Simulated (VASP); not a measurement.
# Bi (P-3m1) in VASP: single point with PBEsol

Aim: the single point of Bi with PBEsol.

All numbers are computed with VASP 6.6.1; they aren't measurements. Logs are shortened: lines on timing, memory, paths and dates and some standing lists are left out, and cuts for length are marked.

### Step 1. The cell of the first run

Symmetry: P-3m1, No. 164, trigonal system. Conventional cell: a = 4.273 Å, b = 4.273 Å, c = 4.212 Å, α = 90.00°, β = 90.00°, γ = 120.00°. Within 4.2 Å of Bi (site symmetry 3m) lie 6 Bi at 3.19 to 3.30 Å.

### Step 2. Single point, PBEsol (mode frozen in, largest shift 0.04 Å)

The input, INCAR:

```
ALGO     = Fast           # electronic algorithm
EDIFF    = 1E-6           # SCF threshold, eV
ENCUT    = 520            # plane-wave cutoff, eV
GGA      = PS             # functional
ISIF     = 2              # what is computed and relaxed
ISMEAR   = 1              # smearing method
LASPH    = True           # aspherical terms in the spheres
LCHARG   = True           # write CHGCAR
LELF     = True           # ELF
LREAL    = False          # projectors in reciprocal space
LVHAR    = True         
LWAVE    = False          # write WAVECAR
NBANDS   = 22             # bands
NELM     = 60             # most SCF steps
PREC     = Accurate       # precision mode
SIGMA    = 0.2            # smearing width, eV
```

The input, KPOINTS:

```
k-points
0
Gamma
  12 12 12
```

The input, POSCAR:

```
Bi
1.0
    4.2728112922      0.0000000000      0.0000000000
   -2.1364056461      3.7003631246      0.0000000000
    0.0000000000      0.0000000000      4.2121735589
Bi
2
Direct
    0.3333333333      0.6666666667      0.2405037151
    0.6666666667      0.3333333333      0.7594962849
```

Potentials or basis: VASP PAW PBE potentials, release 64 (Bi_d).

Launch:

```console
$ cat potpaw_PBE.64/Bi_d/POTCAR > POTCAR
$ mpirun -np 1 vasp_std > vasp.out
```

OUTCAR:

```text
EDIFF = 1E-6
   ENCUT = 520
   GGA = PS
   ISIF = 2
   ISMEAR = 1
   LASPH = True
   LREAL = False
   NELM = 60
   PREC = Accurate

 ion  position               nearest neighbor table
   1  0.333  0.667  0.241-   2 3.19   2 3.19   2 3.19   2 3.30   2 3.30   2 3.30
   2  0.667  0.333  0.759-   1 3.19   1 3.19   1 3.19   1 3.30   1 3.30   1 3.30

  LATTYP: Found a hexagonal cell.
 ALAT       =     4.2728112922
 C/A-ratio  =     0.9858084691

  Lattice vectors:

 A1 = (   4.2728112922,   0.0000000000,   0.0000000000)
 A2 = (  -2.1364056461,   3.7003631246,   0.0000000000)
 A3 = (   0.0000000000,   0.0000000000,   4.2121735589)

Analysis of symmetry for initial positions (statically):
=====================================================================
 Subroutine PRICEL returns:
 Original cell was already a primitive cell.

 Routine SETGRP: Setting up the symmetry group for a
 hexagonal supercell.

 Subroutine GETGRP returns: Found 12 space group operations
 (whereof 12 operations were pure point group operations)
 out of a pool of 24 trial point group operations.

The static configuration has the point symmetry D_3d.

Analysis of symmetry for dynamics (positions and initial velocities):
=====================================================================
 Subroutine PRICEL returns:
 Original cell was already a primitive cell.

 Routine SETGRP: Setting up the symmetry group for a
 hexagonal supercell.

 Subroutine GETGRP returns: Found 12 space group operations
 (whereof 12 operations were pure point group operations)
 out of a pool of 24 trial point group operations.

The dynamic configuration has the point symmetry D_3d.

 Subroutine INISYM returns: Found 12 space group operations
 (whereof 12 operations are pure point group operations),
 and found     1 'primitive' translations

----------------------------------------------------------------------------------------

                                     Primitive cell

  volume of cell :      66.5985

  direct lattice vectors                    reciprocal lattice vectors
     4.272811292  0.000000000  0.000000000     0.234037951  0.135121874  0.000000000
    -2.136405646  3.700363125  0.000000000     0.000000000  0.270243748  0.000000000
     0.000000000  0.000000000  4.212173559     0.000000000  0.000000000  0.237407122

  length of vectors
     4.272811292  4.272811292  4.212173559     0.270243748  0.270243748  0.237407122

  position of ions in fractional coordinates (direct lattice)
     0.333333333  0.666666667  0.240503715
     0.666666667  0.333333333  0.759496285

  ion indices of the primitive-cell ions
   primitive index   ion index
                 1           1
                 2           2

----------------------------------------------------------------------------------------

 KPOINTS: k-points

Automatic generation of k-mesh.
 Grid dimensions read from file:
 generate k-points for:   12   12   12

 Generating k-lattice:

  Cartesian coordinates                     Fractional coordinates (reciprocal lattice)
     0.019503163  0.011260156  0.000000000     0.083333333  0.000000000  0.000000000
     0.000000000  0.022520312  0.000000000     0.000000000  0.083333333  0.000000000
     0.000000000  0.000000000  0.019783927     0.000000000  0.000000000  0.083333333

  Length of vectors
     0.022520312  0.022520312  0.019783927

  Shift w.r.t. Gamma in fractional coordinates (k-lattice)
     0.000000000  0.000000000  0.000000000

 Subroutine IBZKPT returns following result:
 ===========================================

 Found    193 irreducible k-points:

 Following reciprocal coordinates:
            Coordinates               Weight
  0.000000  0.000000  0.000000      1.000000
  0.083333 -0.000000  0.000000      6.000000
  0.166667  0.000000  0.000000      6.000000
  0.250000  0.000000  0.000000      6.000000
  0.333333  0.000000  0.000000      6.000000
  0.416667  0.000000  0.000000      6.000000
[... 16 lines left out ...]
  0.166667  0.000000  0.083333      6.000000
  0.000000  0.166667  0.083333      6.000000
 [... further k-points ...]
   k-points           NKPTS =    193   k-points in BZ     NKDIM =    193   number of bands    NBANDS=     22
   number of dos      NEDOS =    301   number of ions     NIONS =      2
   total plane-waves  NPLWV =  32768
   dimension x,y,z NGX =    32 NGY =   32 NGZ =   32
   dimension x,y,z NGXF=    64 NGYF=   64 NGZF=   64
   ions per type =               2
   NGX,Y,Z   is equivalent  to a cutoff of  12.45, 12.45, 12.63 a.u.
   NGXF,Y,Z  is equivalent  to a cutoff of  24.90, 24.90, 25.26 a.u.
 SYSTEM =  unknown system
   PREC   = accura    normal or accurate (medium, high low for compatibility)
   ISTART =      0    job   : 0-new  1-cont  2-samecut
   ICHARG =      2    charge: 1-file 2-atom 10-const
   ISPIN  =      1    spin polarized calculation?
   LNONCOLLINEAR =      F non collinear calculations
   LSORBIT =      F    spin-orbit coupling
   LASPH  =      T    aspherical Exc in radial PAW
   ENCUT  =  520.0 eV  38.22 Ry    6.18 a.u.   7.94  7.94  7.83*2*pi/ulx,y,z
   NELM   =     60;   NELMIN=  2; NELMDL= -5     # of ELM steps
   EDIFF  = 0.1E-05   stopping-criterion for ELM
   LREAL  =      F    real-space projection
   EDIFFG = 0.1E-04   stopping-criterion for IOM
   NSW    =      0    number of steps for IOM
   IBRION =     -1    ionic relax: 0-MD 1-quasi-New 2-CG
   NFREE  =      0    steps in history (QN), initial steepest desc. (CG)
   ISIF   =      2    stress and relaxation
   ISYM   =      2    0-nonsym 1-usesym 2-fastsym
   POTIM  = 0.5000    time-step for ionic-motion
   TEBEG  =    0.0;   TEEND  =   0.0 temperature during run
   PSTRESS=    0.0 pullay stress
   NELECT =      30.0000    total number of electrons
   NUPDOWN=      -1.0000    fix difference up-down
   EMIN   =  10.00;   EMAX   =-10.00  energy-range for DOS
   EFERMI =   0.00;   METHOD = LEGACY
   ISMEAR =     1;   SIGMA  =   0.20  broadening in eV -4-tet -1-fermi 0-gaus
   EFERMI_NEDOS =   21; number of points for ismear=-14 and -15
   IALGO  =     68    algorithm
   IMIX   =      4    mixing-type and parameters
     AMIX     =   0.40;   BMIX     =  1.00
     AMIX_MAG =   1.60;   BMIX_MAG =  1.00
  volume/ion in A,a.u.               =      33.30       224.71
  Fermi-wavevector in a.u.,A,eV,Ry     =   1.254952  2.371516 21.427880  1.574905
  Thomas-Fermi vector in A             =   2.388732
   LORBIT       =      0    0 simple, 1 ext, 2 COOP (PROOUT), +10 PAW based schemes
   GGA     = PS    functional components
   LHFCALC =     F    Hartree Fock is set to
   AEXX    =    0.0000 exact exchange contribution
   IVDW    =     0    specifies the selected vdW correction
   LEPSILON=     F    determine dielectric tensor
   LRPA    =     F    only Hartree local field effects (RPA)
 non-spin polarized calculation
 RMM-DIIS sequential band-by-band and
 Methfessel and Paxton  Order N= 1 SIGMA  =   0.20
  energy-cutoff  :      520.00
  volume of cell :       66.60
 maximum number of plane-waves:      1818
   NGX = 15   NGY = 15   NGZ = 15

 number of electron      30.0000006 magnetization

 Free energy of the ion-electron system (eV)
  ---------------------------------------------------
  ext. energy  EPLUGINS =         0.00000000
  ---------------------------------------------------
  free energy    TOTEN  =        -8.41591941 eV

  energy without entropy =       -8.41443726  energy(sigma->0) =       -8.41542536

 E-fermi :   6.8552     XC(G=0):  -9.9932

 val. band max:        6.8481011193   @ k =  -0.0833   0.2500   0.2500
 cond. band min:       6.8619738663   @ k =   0.0000   0.0833   0.2500
 fundamental gap:      0.0138727471
 Fermi energy:         6.8551693916

 k-point     1 :       0.0000    0.0000    0.0000
  band No.  band energies     occupation
      1     -16.0086      2.00000
      2     -16.0086      2.00000
      3     -15.9790      2.00000
      4     -15.8698      2.00000
      5     -15.8698      2.00000
      6     -15.8692      2.00000
[... 14 lines left out ...]
     21      15.8678      0.00000
     22      15.8678      0.00000

 k-point     2 :       0.0833   -0.0000    0.0000
  band No.  band energies     occupation
      1     -16.0109      2.00000
      2     -16.0059      2.00000
      3     -15.9782      2.00000
      4     -15.8835      2.00000
      5     -15.8820      2.00000
      6     -15.8565      2.00000
[... 14 lines left out ...]
     21      15.2161      0.00000
     22      15.7243      0.00000

 k-point     3 :       0.1667    0.0000    0.0000
  band No.  band energies     occupation
      1     -16.0174      2.00000
      2     -15.9984      2.00000
      3     -15.9769      2.00000
      4     -15.8950      2.00000
      5     -15.8915      2.00000
      6     -15.8468      2.00000
[... 14 lines left out ...]
     21      14.7059      0.00000
     22      15.4889      0.00000

 k-point     4 :       0.2500    0.0000    0.0000
  band No.  band energies     occupation
      1     -16.0258      2.00000
      2     -15.9872      2.00000
      3     -15.9777      2.00000
      4     -15.8999      2.00000
      5     -15.8979      2.00000
      6     -15.8415      2.00000
[... 14 lines left out ...]
     21      15.4611      0.00000
     22      15.9673      0.00000

 k-point     5 :       0.3333    0.0000    0.0000
  band No.  band energies     occupation
      1     -16.0339      2.00000
      2     -15.9829      2.00000
      3     -15.9727      2.00000
      4     -15.9017      2.00000
      5     -15.8978      2.00000
      6     -15.8399      2.00000
[... 14 lines left out ...]
     21      15.5867      0.00000
     22      15.8483      0.00000

 k-point     6 :       0.4167    0.0000    0.0000
  band No.  band energies     occupation
      1     -16.0396      2.00000
      2     -15.9869      2.00000
      3     -15.9615      2.00000
      4     -15.9037      2.00000
      5     -15.8929      2.00000
      6     -15.8406      2.00000
[... 14 lines left out ...]
     21      15.6408      0.00000
     22      16.6905      0.00000

 k-point     7 :       0.5000    0.0000    0.0000
  band No.  band energies     occupation
      1     -16.0416      2.00000
      2     -15.9887      2.00000
      3     -15.9568      2.00000
      4     -15.9043      2.00000
      5     -15.8905      2.00000
      6     -15.8411      2.00000
[... 324 lines left out ...]
      6     -15.8552      2.00000
[... 14 lines left out ...]
     21      15.4333      0.00000
     22      15.4333      0.00000

 k-point    21 :       0.0833   -0.0000    0.0833
  band No.  band energies     occupation
      1     -16.0132      2.00000
      2     -16.0115      2.00000
      3     -15.9735      2.00000
      4     -15.8937      2.00000
      5     -15.8719      2.00000
      6     -15.8677      2.00000
[... 14 lines left out ...]
     21      15.2352      0.00000
     22      15.3057      0.00000

 k-point    22 :       0.0000    0.0833    0.0833
  band No.  band energies     occupation
      1     -16.0159      2.00000
      2     -16.0085      2.00000
      3     -15.9740      2.00000
      4     -15.8926      2.00000
      5     -15.8756      2.00000
      6     -15.8606      2.00000
[... 14 lines left out ...]
     21      15.2417      0.00000
     22      15.2855      0.00000

 k-point    23 :       0.1667    0.0000    0.0833
  band No.  band energies     occupation
      1     -16.0175      2.00000
      2     -16.0055      2.00000
      3     -15.9707      2.00000
      4     -15.9008      2.00000
      5     -15.8832      2.00000
      6     -15.8577      2.00000
[... 14 lines left out ...]
     21      14.9878      0.00000
     22      15.1138      0.00000

 k-point    24 :       0.0000    0.1667    0.0833
  band No.  band energies     occupation
      1     -16.0217      2.00000
      2     -15.9995      2.00000
      3     -15.9741      2.00000
      4     -15.8965      2.00000
      5     -15.8815      2.00000
      6     -15.8481      2.00000
[... 14 lines left out ...]
     21      14.9828      0.00000
     22      15.0869      0.00000

 [... further k-points ...]
[... 5 lines left out ...]
  --------------------------------------------------------------------------------------
  -------------------------------------------------------------------------------------
  Total       -0.0063661     -0.0063661      0.0776837      0.0000000      0.0000000      0.0000000
  in kB       -0.1531502     -0.1531502      1.8688573      0.0000000      0.0000000      0.0000000
  external PRESSURE =       0.5208523 kB  Pullay stress =       0.0000000 kB

 VOLUME and BASIS-vectors are now :
 -----------------------------------------------------------------------------
  energy-cutoff  :      520.00
  volume of cell :       66.60
      direct lattice vectors                 reciprocal lattice vectors
     4.272811292  0.000000000  0.000000000     0.234037951  0.135121874  0.000000000
    -2.136405646  3.700363125  0.000000000     0.000000000  0.270243748  0.000000000
     0.000000000  0.000000000  4.212173559     0.000000000  0.000000000  0.237407122

 POSITION                                       TOTAL-FORCE (eV/Angst)
 -----------------------------------------------------------------------------------
     -0.00000      2.46691      1.01304         0.000000     -0.000000     -0.051485
      2.13641      1.23345      3.19913        -0.000000      0.000000      0.051485
 -----------------------------------------------------------------------------------
    total drift:                               -0.000000      0.000000      0.000000

  FREE ENERGIE OF THE ION-ELECTRON SYSTEM (eV)
  ---------------------------------------------------
  free  energy   TOTEN  =        -8.4159194080 eV

  energy  without entropy=       -8.4144372633  energy(sigma->0) =       -8.41542536
```

Wall time 2.5 min (1 thread of AMD EPYC 9R45 (Zen 5), shared host); peak memory 0.3 GiB.

What came out:

- Free energy: -8.4159 eV
- Pressure: 0.1 GPa
- Largest force: 0.051 eV/Å
- Band gap on the k mesh: zero (band 15 reaches 7.66 eV, above the bottom of band 16 at 5.10 eV)

Forces in eV/Å, atoms in the order of the input:
```
Bi   0.000  0.000 -0.051
Bi   0.000  0.000  0.051
```

Caveat: the cell differs from its parent crystal (mode frozen in, largest shift 0.04 Å); the PAW data sets were made with another functional, which shifts forces and pressure a little; spin-orbit coupling is left out, which moves the levels of the heavy elements.
